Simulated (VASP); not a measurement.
# SiTe2 (P-3m1) in VASP: notebook

SiTe2 is run at these levels: r2SCAN; tasks: single point.

Program: VASP 6.6.1. These are calculated values, not measurements. Logs are shortened: lines on timing, memory, paths and dates and some standing lists are left out, and cuts for length are marked.

**1. The cell of the first run**

The structure is trigonal, space group P-3m1 (No. 164). The conventional cell has a = 3.766 Å, b = 3.766 Å, c = 7.016 Å, α = 90.00°, β = 90.00°, γ = 120.00°. Within 3.6 Å of Si (site symmetry -3m) lie 6 Te at 2.69 Å. Te (site symmetry 3m) has 3 Si at 2.69 Å within 3.6 Å.

**2. Single point, r2SCAN**

POSCAR

```
SiTe2
1.0
    3.7663832311      0.0000000000      0.0000000000
   -1.8831916155      3.2617839883      0.0000000000
    0.0000000000      0.0000000000      7.0155930192
Si Te
1 2
Direct
    0.0000000000      0.0000000000      0.0000000000
    0.3333333333      0.6666666667      0.7734080000
    0.6666666667      0.3333333333      0.2265920000
```

INCAR.step1

```
ALGO = Normal ; EDIFF = 1E-4
ENCUT = 520 ; GGA = PE
ISMEAR = -1 ; LASPH = True
LCHARG = False ; LREAL = False
LWAVE = True ; NBANDS = 15
NELM = 100 ; PREC = Accurate
SIGMA = 0.05
```

INCAR.step2

```
ALGO = Normal ; EDIFF = 1E-7
ENCUT = 520 ; ISIF = 2
ISMEAR = -1 ; ISTART = 1
LASPH = True ; LCHARG = False
LMIXTAU = True ; LREAL = False
LWAVE = False ; METAGGA = R2SCAN
NBANDS = 15 ; NELM = 100
PREC = Accurate ; SIGMA = 0.05
```

KPOINTS

```
k-points
0
Gamma
  6 6 4
```

Potentials or basis: VASP PAW PBE potentials, release 64 (Si, Te).

Run with:

```
> cat potpaw_PBE.64/Si/POTCAR potpaw_PBE.64/Te/POTCAR > POTCAR
> cp INCAR.step1 INCAR
> mpirun -np 1 vasp_std > vasp.out
> cp INCAR.step2 INCAR
> mpirun -np 1 vasp_std > vasp.out
```

OUTCAR:

```text
EDIFF = 1E-7
   ENCUT = 520
   ISIF = 2
   ISMEAR = -1
   ISTART = 1
   LASPH = True
   LREAL = False
   METAGGA = R2SCAN
   NELM = 100
   PREC = Accurate

 ion  position               nearest neighbor table
   1  0.000  0.000  0.000-   2 2.69   3 2.69   3 2.69   2 2.69   3 2.69   2 2.69
   2  0.333  0.667  0.773-   1 2.69   1 2.69   1 2.69
   3  0.667  0.333  0.227-   1 2.69   1 2.69   1 2.69

  LATTYP: Found a hexagonal cell.
 ALAT       =     3.7663832311
 C/A-ratio  =     1.8626869834

  Lattice vectors:

 A1 = (   3.7663832311,   0.0000000000,   0.0000000000)
 A2 = (  -1.8831916155,   3.2617839883,   0.0000000000)
 A3 = (   0.0000000000,   0.0000000000,   7.0155930192)

Analysis of symmetry for initial positions (statically):
=====================================================================
 Subroutine PRICEL returns:
 Original cell was already a primitive cell.

 Routine SETGRP: Setting up the symmetry group for a
 hexagonal supercell.

 Subroutine GETGRP returns: Found 12 space group operations
 (whereof 12 operations were pure point group operations)
 out of a pool of 24 trial point group operations.

The static configuration has the point symmetry D_3d.

Analysis of symmetry for dynamics (positions and initial velocities):
=====================================================================
 Subroutine PRICEL returns:
 Original cell was already a primitive cell.

 Routine SETGRP: Setting up the symmetry group for a
 hexagonal supercell.

 Subroutine GETGRP returns: Found 12 space group operations
 (whereof 12 operations were pure point group operations)
 out of a pool of 24 trial point group operations.

The dynamic configuration has the point symmetry D_3d.

 Subroutine INISYM returns: Found 12 space group operations
 (whereof 12 operations are pure point group operations),
 and found     1 'primitive' translations

----------------------------------------------------------------------------------------

                                     Primitive cell

  volume of cell :      86.1875

  direct lattice vectors                    reciprocal lattice vectors
     3.766383231  0.000000000  0.000000000     0.265506705  0.153290347  0.000000000
    -1.883191615  3.261783988  0.000000000     0.000000000  0.306580694  0.000000000
     0.000000000  0.000000000  7.015593019     0.000000000  0.000000000  0.142539625

  length of vectors
     3.766383231  3.766383603  7.015593019     0.306580725  0.306580694  0.142539625

  position of ions in fractional coordinates (direct lattice)
     0.000000000  0.000000000  0.000000000
     0.333333333  0.666666667  0.773408000
     0.666666667  0.333333333  0.226592000

  ion indices of the primitive-cell ions
   primitive index   ion index
                 1           1
                 2           2
                 3           3

----------------------------------------------------------------------------------------

 KPOINTS: k-points

Automatic generation of k-mesh.
 Grid dimensions read from file:
 generate k-points for:    6    6    4

 Generating k-lattice:

  Cartesian coordinates                     Fractional coordinates (reciprocal lattice)
     0.044251117  0.025548391  0.000000000     0.166666667  0.000000000  0.000000000
     0.000000000  0.051096782  0.000000000     0.000000000  0.166666667  0.000000000
     0.000000000  0.000000000  0.035634906     0.000000000  0.000000000  0.250000000

  Length of vectors
     0.051096787  0.051096782  0.035634906

  Shift w.r.t. Gamma in fractional coordinates (k-lattice)
     0.000000000  0.000000000  0.000000000

 Subroutine IBZKPT returns following result:
 ===========================================

 Found     24 irreducible k-points:

 Following reciprocal coordinates:
            Coordinates               Weight
  0.000000  0.000000  0.000000      1.000000
  0.166667  0.000000  0.000000      6.000000
  0.333333 -0.000000  0.000000      6.000000
  0.500000  0.000000  0.000000      3.000000
  0.166667  0.166667  0.000000      6.000000
  0.333333  0.166667  0.000000     12.000000
[... 16 lines left out ...]
  0.333333  0.166667  0.500000     12.000000
  0.333333  0.333333  0.500000      2.000000
   k-points           NKPTS =     24   k-points in BZ     NKDIM =     24   number of bands    NBANDS=     15
   number of dos      NEDOS =    301   number of ions     NIONS =      3
   total plane-waves  NPLWV =  42336
   dimension x,y,z NGX =    28 NGY =   28 NGZ =   54
   dimension x,y,z NGXF=    56 NGYF=   56 NGZF=  108
   ions per type =               1   2
   NGX,Y,Z   is equivalent  to a cutoff of  12.36, 12.36, 12.80 a.u.
   NGXF,Y,Z  is equivalent  to a cutoff of  24.72, 24.72, 25.59 a.u.
 SYSTEM =  unknown system
   PREC   = accura    normal or accurate (medium, high low for compatibility)
   ISTART =      1    job   : 0-new  1-cont  2-samecut
   ICHARG =      0    charge: 1-file 2-atom 10-const
   ISPIN  =      1    spin polarized calculation?
   LNONCOLLINEAR =      F non collinear calculations
   LSORBIT =      F    spin-orbit coupling
   LASPH  =      T    aspherical Exc in radial PAW
   ENCUT  =  520.0 eV  38.22 Ry    6.18 a.u.   7.00  7.00 13.04*2*pi/ulx,y,z
   NELM   =    100;   NELMIN=  2; NELMDL=  0     # of ELM steps
   EDIFF  = 0.1E-06   stopping-criterion for ELM
   LREAL  =      F    real-space projection
   EDIFFG = 0.1E-05   stopping-criterion for IOM
   NSW    =      0    number of steps for IOM
   IBRION =     -1    ionic relax: 0-MD 1-quasi-New 2-CG
   NFREE  =      0    steps in history (QN), initial steepest desc. (CG)
   ISIF   =      2    stress and relaxation
   ISYM   =      2    0-nonsym 1-usesym 2-fastsym
   POTIM  = 0.5000    time-step for ionic-motion
   TEBEG  =    0.0;   TEEND  =   0.0 temperature during run
   PSTRESS=    0.0 pullay stress
   NELECT =      16.0000    total number of electrons
   NUPDOWN=      -1.0000    fix difference up-down
   EMIN   =  10.00;   EMAX   =-10.00  energy-range for DOS
   EFERMI =   0.00;   METHOD = LEGACY
   ISMEAR =    -1;   SIGMA  =   0.05  broadening in eV -4-tet -1-fermi 0-gaus
   EFERMI_NEDOS =   21; number of points for ismear=-14 and -15
   IALGO  =     38    algorithm
   IMIX   =      4    mixing-type and parameters
     AMIX     =   0.40;   BMIX     =  1.00
     AMIX_MAG =   1.60;   BMIX_MAG =  1.00
  volume/ion in A,a.u.               =      28.73       193.87
  Fermi-wavevector in a.u.,A,eV,Ry     =   0.933899  1.764814 11.866569  0.872168
  Thomas-Fermi vector in A             =   2.060649
   LORBIT       =      0    0 simple, 1 ext, 2 COOP (PROOUT), +10 PAW based schemes
   METAGGA = R2SCAN    functional components
   LHFCALC =     F    Hartree Fock is set to
   AEXX    =    0.0000 exact exchange contribution
   IVDW    =     0    specifies the selected vdW correction
   LEPSILON=     F    determine dielectric tensor
   LRPA    =     F    only Hartree local field effects (RPA)
 non-spin polarized calculation
  energy-cutoff  :      520.00
  volume of cell :       86.19
 maximum number of plane-waves:      2332
   NGX = 13   NGY = 13   NGZ = 27

 number of electron      16.0000001 magnetization

 Free energy of the ion-electron system (eV)
  ---------------------------------------------------
  ext. energy  EPLUGINS =         0.00000000
  ---------------------------------------------------
  free energy    TOTEN  =       -59.44766341 eV

  energy without entropy =      -59.43322091  energy(sigma->0) =      -59.44044216

 E-fermi :   5.8009     XC(G=0):  -9.5345

 val. band max:        5.7865185343   @ k =   0.1667   0.0000   0.2500
 cond. band min:       5.8341722361   @ k =   0.3333  -0.0000   0.2500
 fundamental gap:      0.0476537017
 Fermi energy:         5.8009070436

 k-point     1 :       0.0000    0.0000    0.0000
  band No.  band energies     occupation
      1      -8.5362      2.00000
      2      -6.3182      2.00000
      3      -0.9712      2.00000
      4       4.6304      2.00000
      5       4.9574      2.00000
      6       4.9574      2.00000
      7       5.5734      1.97907
      8       5.5734      1.97907
      9       7.1709      0.00000
     10       9.2654      0.00000
     11       9.2654      0.00000
     12       9.3157      0.00000
     13      10.9678      0.00000
     14      12.7356      0.00000
     15      12.7356      0.00000

 k-point     2 :       0.1667    0.0000    0.0000
  band No.  band energies     occupation
      1      -8.1720      2.00000
      2      -6.0541      2.00000
      3      -0.8271      2.00000
      4       2.4478      2.00000
      5       3.9144      2.00000
      6       3.9645      2.00000
      7       4.8289      2.00000
      8       5.8643      0.43946
      9       7.6768      0.00000
     10       9.2077      0.00000
     11       9.6629      0.00000
     12      10.5309      0.00000
     13      11.3338      0.00000
     14      12.1510      0.00000
     15      13.4659      0.00000

 k-point     3 :       0.3333   -0.0000    0.0000
  band No.  band energies     occupation
      1      -7.1380      2.00000
      2      -5.4873      2.00000
      3      -1.4954      2.00000
      4       0.7133      2.00000
      5       2.1094      2.00000
      6       2.9317      2.00000
      7       4.6584      2.00000
      8       5.4274      1.99886
      9       6.0674      0.00964
     10       9.3473      0.00000
     11      10.1219      0.00000
     12      10.2421      0.00000
     13      11.1772      0.00000
     14      13.5346      0.00000
     15      14.7136      0.00000

 k-point     4 :       0.5000    0.0000    0.0000
  band No.  band energies     occupation
      1      -5.9387      2.00000
      2      -5.6341      2.00000
      3      -2.4383      2.00000
      4       0.0263      2.00000
      5       2.2553      2.00000
      6       2.5792      2.00000
      7       3.8793      2.00000
      8       5.1705      1.99999
      9       5.6360      1.92870
     10       8.9141      0.00000
     11       9.9837      0.00000
     12      10.2868      0.00000
     13      11.5352      0.00000
     14      13.9198      0.00000
     15      14.4100      0.00000
[... 307 lines left out ...]
 k-point    22 :       0.1667    0.1667    0.5000
  band No.  band energies     occupation
      1      -7.4059      2.00000
      2      -5.7708      2.00000
      3      -0.8510      2.00000
      4       1.4283      2.00000
      5       1.9841      2.00000
      6       3.2158      2.00000
      7       4.2532      2.00000
      8       4.4838      2.00000
      9       7.6493      0.00000
     10       9.1851      0.00000
     11      10.5607      0.00000
     12      11.1819      0.00000
     13      11.4067      0.00000
     14      12.3510      0.00000
     15      13.9577      0.00000

 k-point    23 :       0.3333    0.1667    0.5000
  band No.  band energies     occupation
      1      -6.1888      2.00000
      2      -5.3441      2.00000
      3      -2.3504      2.00000
      4       0.2496      2.00000
      5       1.5311      2.00000
      6       2.3788      2.00000
      7       4.1114      2.00000
      8       4.6967      2.00000
      9       6.7128      0.00000
     10       9.0929      0.00000
     11       9.8821      0.00000
     12      10.7295      0.00000
     13      11.1869      0.00000
     14      12.9143      0.00000
     15      14.0575      0.00000

 k-point    24 :       0.3333    0.3333    0.5000
  band No.  band energies     occupation
      1      -5.3541      2.00000
      2      -5.3541      2.00000
      3      -2.9743      2.00000
      4       0.7795      2.00000
      5       0.7795      2.00000
      6       0.9810      2.00000
      7       4.5536      2.00000
      8       4.5536      2.00000
      9       6.9805      0.00000
     10       9.5041      0.00000
     11       9.5041      0.00000
     12       9.9760      0.00000
     13      13.2983      0.00000
     14      13.2983      0.00000
     15      13.9350      0.00000

------------------------ aborting loop because EDIFF is reached ----------------------------------------

  FORCE on cell =-STRESS in cart. coord.  units (eV):
  Direction    XX          YY          ZZ          XY          YZ          ZX
  --------------------------------------------------------------------------------------
  -------------------------------------------------------------------------------------
  Total        0.9519947      0.9519950      0.7566193      0.0000000      0.0000000     -0.0000000
  in kB       17.6970563     17.6970610     14.0651354      0.0000000      0.0000000     -0.0000000
  external PRESSURE =      16.4864176 kB  Pullay stress =       0.0000000 kB

 VOLUME and BASIS-vectors are now :
 -----------------------------------------------------------------------------
  energy-cutoff  :      520.00
  volume of cell :       86.19
      direct lattice vectors                 reciprocal lattice vectors
     3.766383231  0.000000000  0.000000000     0.265506705  0.153290347  0.000000000
    -1.883191615  3.261783988  0.000000000     0.000000000  0.306580694  0.000000000
     0.000000000  0.000000000  7.015593019     0.000000000  0.000000000  0.142539625

 POSITION                                       TOTAL-FORCE (eV/Angst)
 -----------------------------------------------------------------------------------
      0.00000      0.00000      0.00000        -0.000000      0.000000      0.000000
     -0.00000      2.17452      5.42592        -0.000000      0.000000     -0.215021
      1.88319      1.08726      1.58968         0.000000     -0.000000      0.215021
 -----------------------------------------------------------------------------------
    total drift:                               -0.000000      0.000000      0.000000

  FREE ENERGIE OF THE ION-ELECTRON SYSTEM (eV)
  ---------------------------------------------------
  free  energy   TOTEN  =       -59.4476634143 eV

  energy  without entropy=      -59.4332209150  energy(sigma->0) =      -59.44044216
```

It took 65 s on 1 thread of Intel Xeon 6975P-C (Granite Rapids), shared host; peak memory 0.21 GiB.

What came out:

```
Free energy            : -59.4477 eV
Pressure               : 1.6 GPa
Largest force          : 0.215 eV/Å
Band gap on the k mesh : zero (band 8 reaches 5.86 eV, above the bottom of band 9 at 5.17 eV)
```

Forces on the atoms (eV/Å):
```
Si   0.000  0.000  0.000
Te   0.000  0.000 -0.215
Te   0.000  0.000  0.215
```

Stress tensor (GPa, compression positive):
```
1.77 0.00 0.00
0.00 1.77 0.00
0.00 0.00 1.41
```

Levels at points of the mesh, in eV from the Fermi level:
```
           k point  band 5  band 6  band 7  band 8  band 9  band 10  band 11  band 12
(0.00, 0.00, 0.00)   -0.84   -0.84   -0.23   -0.23    1.37     3.46     3.46     3.51
(0.50, 0.00, 0.00)   -3.55   -3.22   -1.92   -0.63   -0.16     3.11     4.18     4.49
(0.00, 0.00, 0.50)   -0.86   -0.86   -0.17   -0.17    2.09     3.32     3.32     3.38
(0.50, 0.00, 0.50)   -3.17   -2.93   -1.44   -0.80   -0.63     2.83     3.78     4.34
```

Caveat: the PAW data sets were made with another functional, which shifts forces and pressure a little; spin-orbit coupling is left out, which moves the levels of the heavy elements.

**3. Single point, r2SCAN**

This run uses another cell than the first one, of 29.52 Å³/atom, 1.027 times its volume.

POSCAR

```
SiTe2
1.0
    3.8004700000      0.0000000000      0.0000000000
   -1.9002350000      3.2913040000      0.0000000000
    0.0000000000      0.0000000000      7.0790860000
Si Te
1 2
Direct
    0.0000000000      0.0000000000      0.0000000000
    0.3333333333      0.6666666667      0.7734080000
    0.6666666667      0.3333333333      0.2265920000
```

INCAR.step1

```
SYSTEM = SiTe2
ALGO = Normal
EDIFF = 1E-4
ENCUT = 520
GGA = PE
ISMEAR = -1
LASPH = .TRUE.
LCHARG = .FALSE.
LREAL = .FALSE.
LWAVE = .TRUE.
NBANDS = 15
NELM = 100
PREC = Accurate
SIGMA = 0.05
```

INCAR.step2

```
SYSTEM = SiTe2
ALGO = Normal
EDIFF = 1E-7
ENCUT = 520
ISIF = 2
ISMEAR = -1
ISTART = 1
LASPH = .TRUE.
LCHARG = .FALSE.
LMIXTAU = .TRUE.
LREAL = .FALSE.
LWAVE = .FALSE.
METAGGA = R2SCAN
NBANDS = 15
NELM = 100
PREC = Accurate
SIGMA = 0.05
```

KPOINTS

```
k-points
0
G
  6 6 4
  0 0 0
```

Potentials or basis: VASP PAW PBE potentials, release 64 (Si, Te).

Run with:

```
> cat potpaw_PBE.64/Si/POTCAR potpaw_PBE.64/Te/POTCAR > POTCAR
> cp INCAR.step1 INCAR
> mpirun -np 1 vasp_std > vasp.out
> cp INCAR.step2 INCAR
> mpirun -np 1 vasp_std > vasp.out
```

Wall time 74 s (1 thread of Intel Xeon 6975P-C (Granite Rapids), shared host); peak memory 0.22 GiB.

The run converged. Its results:

- Free energy: -59.4599 eV
- Pressure: 0.0 GPa
- Largest force: 0.013 eV/Å
- Band gap on the k mesh: zero (band 8 reaches 5.53 eV, above the bottom of band 9 at 4.86 eV)

Forces in eV/Å, atoms in the order of the input:
```
Si   0.000  0.000  0.000
Te   0.000  0.000  0.013
Te   0.000  0.000 -0.013
```

Stress tensor (GPa, compression positive):
```
 0.10  0.00  0.00
 0.00  0.10  0.00
 0.00  0.00 -0.09
```

Levels at points of the mesh, in eV from the Fermi level:
```tsv
k point	band 6	band 7	band 8	band 9	band 10	band 11
(0.00, 0.00, 0.00)	-0.82	-0.21	-0.21	1.22	3.41	3.41
(0.50, 0.00, 0.00)	-3.11	-1.84	-0.60	-0.14	3.10	4.23
(0.00, 0.00, 0.50)	-0.83	-0.16	-0.16	1.97	3.27	3.27
(0.50, 0.00, 0.50)	-2.86	-1.38	-0.77	-0.62	2.86	3.88
```

Caveat: the PAW data sets were made with another functional, which shifts forces and pressure a little; spin-orbit coupling is left out, which moves the levels of the heavy elements.

**4. Single point, r2SCAN**

This run uses another cell than the first one, of 30.30 Å³/atom, 1.055 times its volume.

POSCAR

```
SiTe2
1.0
    3.8339560426      0.0000000000      0.0000000000
   -1.9169780213      3.3203037674      0.0000000000
    0.0000000000      0.0000000000      7.1414600157
Si Te
1 2
Direct
    0.0000000000      0.0000000000      0.0000000000
    0.3333333333      0.6666666667      0.7734080000
    0.6666666667      0.3333333333      0.2265920000
```

INCAR.step1

```
  PREC = Accurate
  ENCUT = 520
  ISMEAR = -1
  SIGMA = 0.05
  LREAL = False
  LASPH = True
  NELM = 60
  NBANDS = 15
  GGA = PE
  ALGO = Normal
  EDIFF = 1E-4
  LWAVE = True
  LCHARG = False
```

INCAR.step2

```
  PREC = Accurate
  ENCUT = 520
  EDIFF = 1E-7
  ISMEAR = -1
  SIGMA = 0.05
  LREAL = False
  LASPH = True
  NELM = 60
  ALGO = Normal
  ISIF = 2
  LWAVE = False
  LCHARG = False
  METAGGA = R2SCAN
  LMIXTAU = True
  NBANDS = 15
  ISTART = 1
```

KPOINTS

```
regular mesh
0
Gamma
  6 6 4
```

Run with:

```
> cat potpaw_PBE.64/Si/POTCAR potpaw_PBE.64/Te/POTCAR > POTCAR
> cp INCAR.step1 INCAR
> mpirun -np 1 vasp_std > vasp.out
> cp INCAR.step2 INCAR
> mpirun -np 1 vasp_std > vasp.out
```

Wall time 1.7 min (1 thread of Intel Xeon 6975P-C (Granite Rapids), shared host); peak memory 0.23 GiB.

Results (log left out):

| Quantity | Value |
| --- | --- |
| Free energy | -59.4500 eV |
| Pressure | -1.4 GPa |
| Largest force | 0.217 eV/Å |
| Band gap on the k mesh | zero (band 8 reaches 5.22 eV, above the bottom of band 9 at 4.56 eV) |

Forces on the atoms (eV/Å):
```
Si   0.000  0.000  0.000
Te   0.000  0.000  0.217
Te   0.000  0.000 -0.217
```

Levels at points of the mesh, in eV from the Fermi level:
```tsv
k point	band 6	band 7	band 8	band 9	band 10	band 11
(0.00, 0.00, 0.00)	-0.79	-0.20	-0.20	1.08	3.35	3.35
(0.50, 0.00, 0.00)	-3.01	-1.77	-0.58	-0.13	3.08	4.29
(0.00, 0.00, 0.50)	-0.81	-0.15	-0.15	1.85	3.20	3.22
(0.50, 0.00, 0.50)	-2.80	-1.32	-0.73	-0.60	2.90	3.97
```

Caveat: the PAW data sets were made with another functional, which shifts forces and pressure a little; spin-orbit coupling is left out, which moves the levels of the heavy elements.

(Part 1 of 2 ends here.)
